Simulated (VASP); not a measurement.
# Gap, carriers and strain in BaS, part 2 of 9

Aim: the gap of BaS, the masses at its band edges and their response to strain. The start is a cell from a database of measured crystal structures.

VASP 6.6.1, plane waves and PAW; the level of theory is named at each step.

So far, least gap on mesh and path (eV): step 3 (bands on a dense mesh) 2.11.

**4. Effective masses**

Level of this step: PBE; plane waves and PAW (Ba_sv, S) (VASP).

Masses follow from the curvature at each edge; two step lengths test the parabola and the numerical noise.

INCAR

```
SYSTEM = BaS
PREC = Accurate
ENCUT = 400
EDIFF = 1E-08
NELM = 100
ISMEAR = 0
SIGMA = 0.02
LREAL = .FALSE.
ALGO = Normal
GGA = PE
NBANDS = 14
LORBIT = 11
LWAVE = .FALSE.
LCHARG = .FALSE.
KPAR = 4
```

POSCAR

```
BaS
1.0
    0.0000000000      3.1937500000      3.1937500000
    3.1937500000      0.0000000000      3.1937500000
    3.1937500000      3.1937500000      0.0000000000
Ba S
1 1
Direct
    0.0000000000      0.0000000000      0.0000000000
    0.5000000000      0.5000000000      0.5000000000
```

KPOINTS

```
Automatic mesh
0
Gamma
8 8 8
0 0 0
```

KPOINTS_OPT

```
points round the band edges
26
Reciprocal
  0.0000000000   0.0000000000   0.0000000000 1
  0.5000000000   0.5000000000   0.0000000000 1
 -0.0000000000  -0.0040664088  -0.0040664088 1
  0.0000000000   0.0040664088   0.0040664088 1
 -0.0040664088   0.0000000000  -0.0040664088 1
  0.0040664088   0.0000000000   0.0040664088 1
 -0.0040664088  -0.0040664088   0.0000000000 1
  0.0040664088   0.0040664088   0.0000000000 1
 -0.0000000000  -0.0152490330  -0.0152490330 1
  0.0000000000   0.0152490330   0.0152490330 1
 -0.0152490330   0.0000000000  -0.0152490330 1
  0.0152490330   0.0000000000   0.0152490330 1
 -0.0152490330  -0.0152490330   0.0000000000 1
  0.0152490330   0.0152490330   0.0000000000 1
  0.5000000000   0.4959335912  -0.0040664088 1
  0.5000000000   0.5040664088   0.0040664088 1
  0.4959335912   0.5000000000  -0.0040664088 1
  0.5040664088   0.5000000000   0.0040664088 1
  0.4959335912   0.4959335912   0.0000000000 1
  0.5040664088   0.5040664088   0.0000000000 1
  0.5000000000   0.4847509670  -0.0152490330 1
  0.5000000000   0.5152490330   0.0152490330 1
  0.4847509670   0.5000000000  -0.0152490330 1
  0.5152490330   0.5000000000   0.0152490330 1
  0.4847509670   0.4847509670   0.0000000000 1
  0.5152490330   0.5152490330   0.0000000000 1
```

The projector-augmented-wave data sets are Ba_sv and S (PBE family, release 64).

Command:

```sh
> mpirun -np 4 vasp_std
```

Log:

```text
[... set-up lines as in an earlier step ...]
 entering main loop
       N       E                     dE             d eps       ncg     rms          rms(c)
[... 12 cycles as in an earlier step ...]
DAV:  13    -0.101839297457E+02    0.15241E-06   -0.46535E-07   998   0.413E-03    0.190E-03
DAV:  14    -0.101839297999E+02   -0.54212E-07   -0.47228E-08   992   0.147E-03    0.474E-04
DAV:  15    -0.101839297928E+02    0.71689E-08   -0.12101E-09   580   0.236E-04
   1 F= -.10183930E+02 E0= -.10183930E+02  d E =-.640739E-20
 Start KPOINTS_OPT (optional k-point list driver)
k-point batch [1-26\26]
       N       E                     dE             ncg
DAV:   1    -0.785576420270E+03   -0.74126E+04      728
DAV:   2    -0.284219721310E+04   -0.20566E+04      976
DAV:   3    -0.295503285038E+04   -0.11284E+03      874
DAV:   4    -0.295733701453E+04   -0.23042E+01      932
DAV:   5    -0.295739059560E+04   -0.53581E-01      850
DAV:   6    -0.295739204757E+04   -0.14520E-02      912
DAV:   7    -0.295739209974E+04   -0.52175E-04      884
DAV:   8    -0.295739210175E+04   -0.20069E-05      772
DAV:   9    -0.295739210183E+04   -0.80867E-07      672
DAV:  10    -0.295739210184E+04   -0.27021E-08      556
```

Wall time 5 s (4 MPI ranks of Intel Xeon 6975P-C (Granite Rapids), shared host); peak memory 0.7 GiB; 18 s of CPU time.

OUTCAR, selected parts (step 4):

```text
The static configuration has the point symmetry O_h .

 Found     29 irreducible k-points:

   NELECT =      16.0000    total number of electrons

 E-fermi :   1.5754

 k-point     1 :       0.0000    0.0000    0.0000
  band No.  band energies     occupation
    ...
      4      -9.6750      2.00000
      5      -8.9072      2.00000
      6       1.4539      2.00000
      7       1.4539      2.00000
      8       1.4539      2.00000
      9       5.0516      0.00000
     10       5.3222      0.00000
     11       5.3222      0.00000
     12       5.3222      0.00000
     13       6.2489      0.00000
    ...

 k-point     2 :       0.1250    0.0000    0.0000
  band No.  band energies     occupation
    ...
      4      -9.6807      2.00000
      5      -8.5902      2.00000
      6       1.0451      2.00000
      7       1.2437      2.00000
      8       1.2437      2.00000
      9       5.3187      0.00000
     10       5.5556      0.00000
     11       5.5556      0.00000
     12       5.6588      0.00000
     13       6.7034      0.00000
    ...

  Total        0.5818626      0.5818626      0.5818626     -0.0000000      0.0000000     -0.0000000
  in kB       14.3086376     14.3086376     14.3086376     -0.0000000      0.0000000     -0.0000000
  external PRESSURE =      14.3086376 kB  Pullay stress =       0.0000000 kB

 POSITION                                       TOTAL-FORCE (eV/Angst)
 -----------------------------------------------------------------------------------
      0.00000      0.00000      0.00000         0.000000      0.000000      0.000000
      3.19375      3.19375      3.19375        -0.000000     -0.000000     -0.000000
 -----------------------------------------------------------------------------------
    total drift:                               -0.000000      0.000000      0.000000

  FREE ENERGIE OF THE ION-ELECTRON SYSTEM (eV)
  ---------------------------------------------------
  free  energy   TOTEN  =       -10.1839297928 eV

  energy  without entropy=      -10.1839297928  energy(sigma->0) =      -10.18392979

[... 9 parts as in an earlier step ...]

[... 5 further parts left out ...]
```

This step gave:

```
SCF cycles           : 15
bands                : 14
irreducible k-points : 29
Fermi energy         : 1.575 eV
```

Central differences; holes have negative curvature. Effective masses along the Cartesian axes:

```
edge  band from the gap  direction  step (Å⁻¹)  mass (electron masses)
 VBM                 -1          x       0.008                  -2.307
 VBM                 -2          x       0.008                  -2.308
 VBM                 -3          x       0.008                 -0.2122
 VBM                 -1          y       0.008                  -2.307
 VBM                 -2          y       0.008                  -2.308
 VBM                 -3          y       0.008                 -0.2122
 VBM                 -1          z       0.008                  -2.307
 VBM                 -2          z       0.008                  -2.308
 VBM                 -3          z       0.008                 -0.2122
 VBM                 -1          x        0.03                  -2.317
 VBM                 -2          x        0.03                  -2.318
 VBM                 -3          x        0.03                 -0.2138
 VBM                 -1          y        0.03                  -2.317
 VBM                 -2          y        0.03                  -2.318
 VBM                 -3          y        0.03                 -0.2138
 VBM                 -1          z        0.03                  -2.317
 VBM                 -2          z        0.03                  -2.318
 VBM                 -3          z        0.03                 -0.2138
 CBM                  1          x       0.008                  0.3152
 CBM                  1          y       0.008                  0.3152
 CBM                  1          z       0.008                   1.258
 CBM                  1          x        0.03                  0.3158
 CBM                  1          y        0.03                  0.3158
 CBM                  1          z        0.03                   1.259
```

The run ends at a pressure of 1.43 GPa.

**5. Bands with spin-orbit coupling**

This step: PBE, spin-orbit coupling; plane waves and PAW (Ba_sv, S) (VASP 6.6.1).

Spin-orbit coupling can split and shift the band edges, more so for heavy elements, so the bands are solved again with spinors.

INCAR

```
SYSTEM = BaS
PREC = Accurate
ENCUT = 400
EDIFF = 1E-06
NELM = 100
ISMEAR = 0
SIGMA = 0.02
LREAL = .FALSE.
ALGO = Normal
GGA = PE
LNONCOLLINEAR = .TRUE.
MAGMOM = 0 0 0 0 0 0
NBANDS = 28
GGA_COMPAT = .FALSE.
LASPH = .TRUE.
LSORBIT = .TRUE.
LORBIT = 11
LWAVE = .FALSE.
LCHARG = .FALSE.
KPAR = 4
ISIF = 2
```

POSCAR is that of step 4.

KPOINTS is that of step 4.

KPOINTS_OPT

```
Line mode
16
Line-mode
Reciprocal
  0.00000000   0.00000000   0.00000000 GAMMA
  0.50000000   0.00000000   0.50000000 X

  0.50000000   0.00000000   0.50000000 X
  0.50000000   0.25000000   0.75000000 W

  0.50000000   0.25000000   0.75000000 W
  0.37500000   0.37500000   0.75000000 K

  0.37500000   0.37500000   0.75000000 K
  0.00000000   0.00000000   0.00000000 GAMMA

  0.00000000   0.00000000   0.00000000 GAMMA
  0.50000000   0.50000000   0.50000000 L

  0.50000000   0.50000000   0.50000000 L
  0.62500000   0.25000000   0.62500000 U

  0.62500000   0.25000000   0.62500000 U
  0.50000000   0.25000000   0.75000000 W

  0.50000000   0.25000000   0.75000000 W
  0.50000000   0.50000000   0.50000000 L

  0.50000000   0.50000000   0.50000000 L
  0.37500000   0.37500000   0.75000000 K

  0.62500000   0.25000000   0.62500000 U
  0.50000000   0.00000000   0.50000000 X
```

Command:

```sh
> mpirun -np 4 vasp_ncl
```

Log:

```text
[... set-up lines as in an earlier step ...]
 entering main loop
       N       E                     dE             d eps       ncg     rms          rms(c)
DAV:   1     0.825103094232E+02    0.82510E+02   -0.57857E+03  1624   0.804E+02
DAV:   2    -0.516558403743E+01   -0.87676E+02   -0.81402E+02  2176   0.178E+02
DAV:   3    -0.107172354672E+02   -0.55517E+01   -0.55060E+01  2264   0.450E+01
DAV:   4    -0.108601086751E+02   -0.14287E+00   -0.14271E+00  2340   0.659E+00
DAV:   5    -0.108614570789E+02   -0.13484E-02   -0.13482E-02  2120   0.597E-01    0.480E+00
DAV:   6    -0.103588202292E+02    0.50264E+00   -0.77508E-01  2060   0.573E+00    0.355E+00
DAV:   7    -0.103646539739E+02   -0.58337E-02   -0.26636E-01  2048   0.287E+00    0.181E+00
DAV:   8    -0.103780316598E+02   -0.13378E-01   -0.32422E-02  1784   0.121E+00    0.451E-01
DAV:   9    -0.103784923654E+02   -0.46071E-03   -0.59749E-03  2008   0.598E-01    0.226E-01
DAV:  10    -0.103789259531E+02   -0.43359E-03   -0.14045E-03  2008   0.198E-01    0.977E-02
DAV:  11    -0.103792435251E+02   -0.31757E-03   -0.25807E-04  1756   0.103E-01    0.322E-02
DAV:  12    -0.103793012332E+02   -0.57708E-04   -0.72323E-05  1868   0.553E-02    0.132E-02
DAV:  13    -0.103793036420E+02   -0.24088E-05   -0.30598E-06  2048   0.123E-02    0.471E-03
DAV:  14    -0.103793039163E+02   -0.27431E-06   -0.92323E-07  1528   0.617E-03
   1 F= -.10379304E+02 E0= -.10379304E+02  d E =-.231032E-40  mag=     0.0000     0.0000     0.0000
 Start KPOINTS_OPT (optional k-point list driver)
k-point batch [1-29\160]
       N       E                     dE             ncg
DAV:   1    -0.894587285712E+03   -0.96503E+04     1624
DAV:   2    -0.331928933323E+04   -0.24247E+04     2212
DAV:   3    -0.346954073022E+04   -0.15025E+03     2132
DAV:   4    -0.347334664197E+04   -0.38059E+01     2444
DAV:   5    -0.347338956349E+04   -0.42922E-01     2044
DAV:   6    -0.347339070691E+04   -0.11434E-02     2204
DAV:   7    -0.347339073844E+04   -0.31530E-04     1904
DAV:   8    -0.347339073968E+04   -0.12419E-05     1512
DAV:   9    -0.347339073974E+04   -0.59951E-07     1280
[...]
k-point batch [146-160\160]
       N       E                     dE             ncg
DAV:   1     0.521145530647E+04   -0.70454E+04      840
DAV:   2     0.398272306991E+04   -0.12287E+04     1176
DAV:   3     0.391188548324E+04   -0.70838E+02     1096
DAV:   4     0.391027969847E+04   -0.16058E+01     1240
DAV:   5     0.391024787159E+04   -0.31827E-01     1052
DAV:   6     0.391024680704E+04   -0.10645E-02     1176
DAV:   7     0.391024676923E+04   -0.37813E-04     1004
DAV:   8     0.391024676769E+04   -0.15424E-05      976
DAV:   9     0.391024676763E+04   -0.60423E-07      716
```

Wall time 46 s (4 MPI ranks); peak memory 1.2 GiB; 3 min of CPU time.

From OUTCAR (step 5):

```text
   k-points           NKPTS =     29   k-points in BZ     NKDIM =     29   number of bands    NBANDS=     28

   NELECT =      16.0000    total number of electrons

 E-fermi :   1.6847

 k-point     1 :       0.0000    0.0000    0.0000
  band No.  band energies     occupation
    ...
     12       1.3587      1.00000
     13       1.5019      1.00000
     14       1.5019      1.00000
     15       1.5019      1.00000
     16       1.5019      1.00000
     17       5.0500      0.00000
     18       5.0500      0.00000
     19       5.2948      0.00000
     20       5.2948      0.00000
     21       5.2948      0.00000
    ...

  Total        0.5754999      0.5754999      0.5754999      0.0000000     -0.0000000     -0.0000000
  in kB       14.1521711     14.1521711     14.1521711      0.0000000     -0.0000000     -0.0000000
  external PRESSURE =      14.1521711 kB  Pullay stress =       0.0000000 kB

 POSITION                                       TOTAL-FORCE (eV/Angst)
 -----------------------------------------------------------------------------------
      0.00000      0.00000      0.00000        -0.000000     -0.000000     -0.000000
      3.19375      3.19375      3.19375         0.000000      0.000000      0.000000
 -----------------------------------------------------------------------------------
    total drift:                                0.000000      0.000000      0.000000

  FREE ENERGIE OF THE ION-ELECTRON SYSTEM (eV)
  ---------------------------------------------------
  free  energy   TOTEN  =       -10.3793039163 eV

  energy  without entropy=      -10.3793039163  energy(sigma->0) =      -10.37930392

 Spin-Orbit-Coupling matrix elements
 Ion:    1  E_soc:     -0.3889619
 Ion:    2  E_soc:     -0.0023875

 magnetization (x)
# of ion       s       p       d       tot
------------------------------------------
    1        0.000   0.000  -0.000   0.000
    2        0.000  -0.000   0.000  -0.000
--------------------------------------------------
tot          0.000  -0.000  -0.000   0.000

 magnetization (y)
# of ion       s       p       d       tot
------------------------------------------
    1        0.000   0.000   0.000   0.000
    2        0.000   0.000   0.000   0.000
--------------------------------------------------
tot          0.000   0.000   0.000   0.000

 magnetization (z)
# of ion       s       p       d       tot
------------------------------------------
    1        0.000  -0.000   0.000   0.000
    2        0.000   0.000   0.000   0.000
--------------------------------------------------
tot          0.000   0.000   0.000   0.000

[... 7 parts as in an earlier step ...]

[... 9 further parts left out ...]
```

LASPH is switched on together with spin-orbit coupling, so the change from the scalar run holds both.

Numbers from this step:

```yaml
scf_cycles: 14
bands: 28
free_energy_toten: -10.38 eV
fermi_energy: 1.685 eV
pressure: 1.415 GPa
least_gap_on_mesh_and_path: 2.056 eV
least_direct_gap_on_mesh_and_path: 2.154 eV
```

The spin moment in the PAW sphere vanishes on all atoms.

On-site spin-orbit energy by atom:

```
atom  on-site spin-orbit energy (eV)
 Ba1                          -0.389
  S2                          -0.002
```

The electronic bands at the labelled points (eV, zero at the valence-band top; v1 is the highest filled band, c1 the lowest empty one):

```
          point     v4     v3     v2     v1    c1    c2    c3    c4
              Γ   0.00   0.00   0.00   0.00  3.55  3.55  3.79  3.79
0.53 of the way  -0.29  -0.29  -0.15  -0.15  2.66  2.66  4.76  4.76
              X  -0.24  -0.24  -0.10  -0.10  2.06  2.06  5.88  5.88
0.47 of the way  -0.57  -0.57  -0.31  -0.31  2.63  2.63  6.03  6.03
              W  -0.61  -0.61  -0.46  -0.46  4.22  4.22  4.25  4.25
0.47 of the way  -0.63  -0.63  -0.50  -0.50  3.55  3.55  5.12  5.12
              K  -0.66  -0.66  -0.57  -0.57  3.24  3.24  5.91  5.91
0.47 of the way  -0.98  -0.98  -0.41  -0.41  4.09  4.09  4.77  4.77
              Γ   0.00   0.00   0.00   0.00  3.55  3.55  3.79  3.79
0.47 of the way  -0.65  -0.65  -0.59  -0.59  4.00  4.00  4.58  4.58
              L  -1.15  -1.15  -1.12  -1.12  5.49  5.49  5.63  5.63
0.47 of the way  -1.00  -1.00  -0.91  -0.91  4.61  4.61  5.35  5.35
              U  -0.66  -0.66  -0.57  -0.57  3.24  3.24  5.91  5.91
0.47 of the way  -0.63  -0.63  -0.52  -0.52  3.48  3.48  5.25  5.25
              W  -0.61  -0.61  -0.46  -0.46  4.22  4.22  4.25  4.25
0.47 of the way  -0.89  -0.89  -0.79  -0.79  4.58  4.58  4.75  4.75
              L  -1.15  -1.15  -1.12  -1.12  5.49  5.49  5.63  5.63
0.47 of the way  -1.00  -1.00  -0.91  -0.91  4.61  4.61  5.35  5.35
              K  -0.66  -0.66  -0.57  -0.57  3.24  3.24  5.91  5.91
      jump to U  -0.66  -0.66  -0.57  -0.57  3.24  3.24  5.91  5.91
0.53 of the way  -0.42  -0.42  -0.28  -0.28  2.35  2.35  6.20  6.20
              X  -0.24  -0.24  -0.10  -0.10  2.06  2.06  5.88  5.88
```

Of the projections kept (Ba, S), the largest for each band there; the rest of the weight can lie on other orbitals:

```
point      v4      v3      v2      v1       c1       c2       c3       c4
    Γ  S 0.96  S 0.96  S 0.96  S 0.96  Ba 0.50  Ba 0.50  Ba 1.00  Ba 1.00
    X  S 0.90  S 0.90  S 0.90  S 0.90  Ba 1.00  Ba 1.00  Ba 1.00  Ba 1.00
    W  S 0.81  S 0.81  S 0.79  S 0.79  Ba 0.81  Ba 0.81  Ba 0.79  Ba 0.79
    K  S 0.84  S 0.84  S 0.79  S 0.79  Ba 0.86  Ba 0.86  Ba 0.77  Ba 0.77
    Γ  S 0.96  S 0.96  S 0.96  S 0.96  Ba 0.50  Ba 0.50  Ba 1.00  Ba 1.00
    L  S 0.81  S 0.81  S 0.80  S 0.80  Ba 0.67  Ba 0.67  Ba 0.77  Ba 0.77
```

(Continued in part 3 of 9.)

[Lines on the potential files, build, host, timing and source positions are cut from VASP's logs without a mark.]

[Logs are printed without paths, hosts, clocks, repeated set-up lines and the standing remarks that a program may print on its own settings, such as how far it seeks lower states.]

[Hosts, paths, dates, database ids (printed as entryN), source tags and the programs' standing remarks are cut or masked in the printed files.]

[In band tables of VASP the shares of atoms and orbitals are scaled to a sum of 1 inside the atoms' spheres.]
